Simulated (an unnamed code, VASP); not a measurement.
# Cross-check of TiZnO3 between VASP and the unnamed code

Wanted: the spread between two codes on one cell, functional and k mesh. The two relaxations start from unlike cells of this crystal (the structure described is the unnamed code's start), so only their ends are compared.

Method: plane waves, with VASP 6.6.1 beside it; PBE with D3(BJ), in the unnamed code.

**1. Set-up**

Symmetry: R-3, No. 148, trigonal system. Conventional cell: a = 5.129 Å, b = 5.129 Å, c = 14.084 Å, α = 90.00°, β = 90.00°, γ = 120.00°. Nearest to Ti lie 6 O at 1.89 to 2.11 Å. Nearest to Zn lie 6 O at 2.05 to 2.26 Å. Nearest to O lie 2 Ti at 1.89 to 2.11 Å and 2 Zn at 2.05 to 2.26 Å. Farther neighbours and most contacts between anions are not listed.

**2. The unnamed code: relaxation of cell and atoms, PBE with D3(BJ)**

The unnamed code runs on its default PAW (the set named soft_2) files.

The relaxed volume is the usual yardstick between codes: in a stiff, nearly cubic crystal its relative difference is about their pressure difference at one cell divided by the bulk modulus.

The input, input.yaml:

```yaml
crystal:
  lattice:
    - [2.5646001296, 1.4806725752, 4.6946236358]
    - [-2.5646001296, 1.4806725752, 4.6946236358]
    - [0.0, -2.9613451504, 4.6946236358]
  atoms:
    - { symbol: Ti, position: [0.145602, 0.145602, 0.145602] }
    - { symbol: Ti, position: [0.854398, 0.854398, 0.854398] }
    - { symbol: Zn, position: [0.360676, 0.360676, 0.360676] }
    - { symbol: Zn, position: [0.639324, 0.639324, 0.639324] }
    - { symbol: O, position: [0.436772, 0.77646, 0.0505] }
    - { symbol: O, position: [0.0505, 0.436772, 0.77646] }
    - { symbol: O, position: [0.77646, 0.0505, 0.436772] }
    - { symbol: O, position: [0.563228, 0.22354, 0.9495] }
    - { symbol: O, position: [0.22354, 0.9495, 0.563228] }
    - { symbol: O, position: [0.9495, 0.563228, 0.22354] }
kpoints:
  mp_grid: { grid: [6, 6, 6] }
hamiltonian:
  xc: pbe
  dispersion: d3bj
scf:
  occupations: { method: gaussian, width: 0.02 }
output:
  forces: true
  stress: true
  eigenvalues: true
relax:
  adjacent_minimum: "off"
  f_tol: 0.005
  max_steps: 60
  cell: { stress_tol: 0.03 }
```

Started as:

```bash
> dft run input.yaml --threads 8 --pin off --max-ram 16384MiB --backend cpu --events-out ev --progress --plain --runs-dir out
```

Numbers of over 12 decimals in the logs are rounded to 6 here.

Log:

```text
Engine: dft, aarch64-unknown-linux-gnu
Pseudopotentials: kind: paw
Pseudopotential: Ti, paw, valence charge 12, recommended cutoff 420 eV (normal), Ti.paw
Pseudopotential: Zn, paw, valence charge 12, recommended cutoff 420 eV (normal), Zn.paw
Pseudopotential: O, paw, valence charge 6, recommended cutoff 420 eV (normal), O.paw
Functional definition: PBE
  parameter kappa = 0.804
  parameter beta = 0.066725
  exchange = pbe_x(kappa = kappa, mu = beta*pi^2/3)
  correlation = pbe_c(beta = beta)
Crystal: 10 atoms, lattice volume = 106.962 Å³
Basis set: ecut = 420 eV, 2109 PW (Γ), exchange–correlation on 80×80×80 points (8 copies of the dense FFT grid, shifted against one another)
Bands: 52, of which v1, the nominal top of the filled ones, is band 42 counted from 1 (41 counted from 0)
Symmetry: 6 space group operations
Space group: R-3 (ITA 148), of the structure as read, at distance tolerance 4.7e-5 Å
k-points: 40 of 216
Non-local potential: Ti, projectors of the file, l = 0: 3, l = 1: 2, l = 2: 3, l = 3: 1
Non-local potential: Zn, projectors of the file, l = 0: 2, l = 1: 2, l = 2: 3, l = 3: 1
Non-local potential: O, projectors of the file, l = 0: 2, l = 1: 2, l = 2: 1
PAW form: soft (Blöchl's): semilocal exchange-correlation on the pseudo side does not see the compensation charge
PAW one-centre angular grid: Ti, 590 points (default); XC on 64 Gauss nodes
PAW one-centre angular grid: Zn, 590 points (default); XC on 64 Gauss nodes
PAW one-centre angular grid: O, 110 points (default); XC on 64 Gauss nodes
Initial density: superposition of atomic densities (neutral atoms: chi_scale 0, normalization atom), corrected by the library's trained network
Initial wavefunctions: pseudopotential atomic-orbital guess
Functional: x = pbe(κ = 0.804, μ = 0.219515), c = pbe(β = 0.066725)
SCF iter   1: F=—  HF=-15053.394050 eV  |F-HF|=—  |Δ(HF+E_count)|=         —  Δρ=3.30e-3  dr2=1.03e-2  ethr=1.77e-3  ⟨swp⟩=6.2  Hψ=8260  notcnv=0
preconditioner: auto → Resta (q_TF=auto, 2.621 Å⁻¹)  ε∞=10.0  [insulator: Δε(μ)=3.055 eV  Ē_g=9.890 eV  σ=0.020 eV  W_gap=1.00  n_scr=26 (ndim 8)  ℏωp=29.6 eV  f_vac=0.017  D(μ)=0.00/eV (n_scr^D=0)  ε∞_Penn≈10.0]
SCF iter   2: F=—  HF=-15053.394281 eV  |F-HF|=—  |Δ(HF+E_count)|=   2.31e-4  Δρ=1.86e-3  dr2=2.98e-3  ethr=1.22e-5  ⟨swp⟩=3.0  Hψ=4322  notcnv=0  defer=159
SCF iter   3: F=—  HF=-15053.394210 eV  |F-HF|=—  |Δ(HF+E_count)|=   7.18e-5  Δρ=8.78e-4  dr2=4.69e-4  ethr=3.54e-6  ⟨swp⟩=2.0  Hψ=2892  notcnv=0  defer=159
SCF iter   4: F=—  HF=-15053.394579 eV  |F-HF|=—  |Δ(HF+E_count)|=   3.70e-4  Δρ=1.49e-4  dr2=4.07e-5  ethr=5.58e-7  ⟨swp⟩=2.0  Hψ=3031  notcnv=0  defer=159
SCF iter   5: F=—  HF=-15053.394585 eV  |F-HF|=—  |Δ(HF+E_count)|=   5.12e-6  Δρ=8.18e-5  dr2=8.05e-6  ethr=4.84e-8  ⟨swp⟩=2.0  Hψ=3057  notcnv=0  defer=159
SCF iter   6: F=—  HF=-15053.394589 eV  |F-HF|=—  |Δ(HF+E_count)|=   4.53e-6  Δρ=6.20e-5  dr2=2.70e-6  ethr=9.58e-9  ⟨swp⟩=2.0  Hψ=3041  notcnv=0  defer=159
SCF iter   7: F=—  HF=-15053.394588 eV  |F-HF|=—  |Δ(HF+E_count)|=   1.14e-6  Δρ=1.68e-5  dr2=3.25e-7  ethr=3.22e-9  ⟨swp⟩=2.0  Hψ=3041  notcnv=0  defer=159
SCF iter   8: F=-15053.394588 eV  HF=-15053.394588 eV  |F-HF|=1.55e-8  |Δ(HF+E_count)|=   2.35e-7  Δρ=4.84e-6  dr2=3.44e-8  ethr=1.19e-10  ⟨swp⟩=8.2  Hψ=8094  notcnv=0
SCF 1 converged in 8 iterations: F = -15053.394588 eV  dr2 = 3.44e-8
  greatest PAW one-centre occupation: 0.999 electrons in one spin orbital (limit 2), on the Ti atom at site 1 (counted from 0), in its partial waves of l = 0
relax step   1: F+E_penalty+E_count = -15053.39458824 eV  Δ(F+E_penalty+E_count) = +0.000e0 eV  max|allowed force component| = 6.438e-2 eV/Å  Δτ_max = 0.0000 Å  P = -4.918 GPa  Ω = 106.962 Å³  (8 SCF iters, dr2 threshold 1.00e-7 eV, accepted)
[...]
relax step   9: F+E_penalty+E_count = -15053.43979939 eV  Δ(F+E_penalty+E_count) = -5.516e-4 eV  max|allowed force component| = 6.287e-3 eV/Å  Δτ_max = 0.0002 Å  P = +0.018 GPa  Ω = 104.027 Å³  energy of the carried Pulay correction = +4.931e-4 eV  (5 SCF iters, dr2 threshold 1.06e-7 eV, accepted)
[...]
relax step  10: F+E_penalty+E_count = -15053.43985556 eV  Δ(F+E_penalty+E_count) = -5.617e-5 eV  max|allowed force component| = 3.626e-3 eV/Å  Δτ_max = 0.0005 Å  P = +0.003 GPa  Ω = 104.017 Å³  energy of the carried Pulay correction = +5.450e-4 eV  (5 SCF iters, dr2 threshold 2.47e-9 eV, accepted)
[...]
relax step  11: F+E_penalty+E_count = -15053.43924554 eV  Δ(F+E_penalty+E_count) = +6.100e-4 eV  max|allowed force component| = 3.601e-3 eV/Å  Δτ_max = 0.0000 Å  P = -0.001 GPa  Ω = 104.017 Å³  stress off target by 6.30e-3 GPa  SCF on the basis re-selected at this cell (its energy is not comparable with the rows above)  (5 SCF iters)
basis re-selected at this cell: Δ(F+E_penalty+E_count) = +6.100e-4 eV, ΔP = -0.004 GPa vs the last step (what re-selecting the basis moved, of the pressure what is left beyond the Pulay correction that the steps carried, after the strain that the cell walked since its last selection, with what the two solves' SCF thresholds leave and, on support functions, any second-order correction that the steps lacked; it is no m [...]
SCF converged after 5 iterations
Free energy (F): -15053.439246 eV
Harris-Foulkes:  -15053.439246 eV  (|F-HF|=3.64e-12)
Internal energy: -15053.439246 eV  (E = F + TS)
E sigma→0 (E₀):  -15053.439246 eV
Fermi energy:    10.178694 eV
--- Per-component energies (eV) ---
  E_band       = -253.275331
  E_kinetic    = 1861.302678
  E_local      = -6716.016033  (includes V_loc(G=0)·N_el)
  E_nonlocal   = 1536.194640
  E_hartree    = 2671.362328
  E_xc         = -912.675591
  E_vxc        = -914.105686  (∫ρ·V_xc dr)
  E_paw        = -6707.268464  (= ΣΔE_a)
  E_vpaw       = -1363.389653  (= ΣTr[D̂ρ^β])
  E_aug_tail   = 0.014072  (compensation charges beyond the density's cutoff)
  E_ewald      = -6783.834562
  E_disp       = -2.518313  (pairwise vdW)
  E_smearing   = -0.000000  (= −TS)
  E_closure    = -0.000000  (closes the sum)
  Σ components = -15053.439246   (vs F -15053.439246, Δ=0.00e0)
--- Forces (eV/Å), atoms counted from 1 ---
  atom   1  Ti     0.00000000    -0.00000000    -0.00051567
  atom   2  Ti    -0.00000000     0.00000000     0.00051567
  atom   3  Zn    -0.00000000     0.00000000    -0.00003181
  atom   4  Zn     0.00000000    -0.00000000     0.00003181
  atom   5  O     -0.00208760     0.00134057     0.00360099
  atom   6  O     -0.00011717    -0.00247820     0.00360099
  atom   7  O      0.00220477     0.00113763     0.00360099
  atom   8  O      0.00208760    -0.00134057    -0.00360099
  atom   9  O     -0.00220477    -0.00113763    -0.00360099
  atom  10  O      0.00011717     0.00247820    -0.00360099
  max |Σ_I F_I| component: 4.77e-18 eV/Å
--- Stress (GPa, compression-positive) ---
        0.001250      -0.000000      -0.000000
        0.000000       0.001250       0.000000
       -0.000000       0.000000      -0.006303
  P = ⅓ Tr σ = -0.0013 GPa (-0.013 kbar)
--- Band table (eV; the first three rows and the last of 40) ---
  k-point 0: bands = [... 38 lower, 8.1568, 8.1636, 8.4633, 8.4633, 12.0658, 12.4833, 12.4833, 12.5180, ... 6 higher]
  k-point 1: bands = [... 38 lower, 8.0310, 8.2498, 8.3193, 8.5587, 11.9865, 12.2761, 12.4835, 12.6224, ... 6 higher]
  k-point 2: bands = [... 38 lower, 7.9411, 8.2045, 8.3028, 8.4964, 11.8814, 12.0310, 12.3743, 12.5480, ... 6 higher]
  k-point 39: bands = [... 38 lower, 8.1563, 8.1563, 8.3714, 8.3714, 12.0769, 12.3882, 12.3882, 12.4898, ... 6 higher]
--- Relaxed structure (9 steps of the walk, 9 accepted, 2 SCFs on fresh bases) ---
  F+E_penalty+E_count = -15053.43924554 eV   max|allowed force component| = 3.601e-3 eV/Å   (the final SCF, on the basis selected at the relaxed cell)
  cell:  # Å, volume = 104.0166 Å³
    - [2.545024, 1.469370, 4.635836]
    - [-2.545024, 1.469370, 4.635836]
    - [2.4219610690226337e-17, -2.938741, 4.635836]
  atoms:
    - { symbol: Ti, position: [0.145583, 0.145583, 0.145583] }
    - { symbol: Ti, position: [0.854417, 0.854417, 0.854417] }
    - { symbol: Zn, position: [0.361137, 0.361137, 0.361137] }
    - { symbol: Zn, position: [0.638863, 0.638863, 0.638863] }
    - { symbol: O, position: [0.436736, 0.775339, 0.050624] }
    - { symbol: O, position: [0.050624, 0.436736, 0.775339] }
    - { symbol: O, position: [0.775339, 0.050624, 0.436736] }
    - { symbol: O, position: [0.563264, 0.224661, 0.949376] }
    - { symbol: O, position: [0.224661, 0.949376, 0.563264] }
    - { symbol: O, position: [0.949376, 0.563264, 0.224661] }
```

The job ended after 27 s (8 threads of Arm Neoverse V1, shared host; peak memory 0.73 GiB).

In the SCF lines HF is the Harris–Foulkes energy and dr2 the Hartree energy of the density residual, in eV; the loop may stop once dr2 is under the threshold and the program's other checks hold. Hψ counts applications of the Hamiltonian.

(Part 1 of 2 ends here.)

[Lines on the potential files, build, host, timing and source positions are cut from VASP's logs without a mark.]

[Logs are printed without paths, hosts, clocks, repeated set-up lines and the standing remarks that a program may print on its own settings, such as how far it seeks lower states.]

[Hosts, paths, dates, database ids (printed as entryN), source tags and the programs' standing remarks are cut or masked in the printed files.]

[VASP runs that did not converge can be left out without a line of their own.]
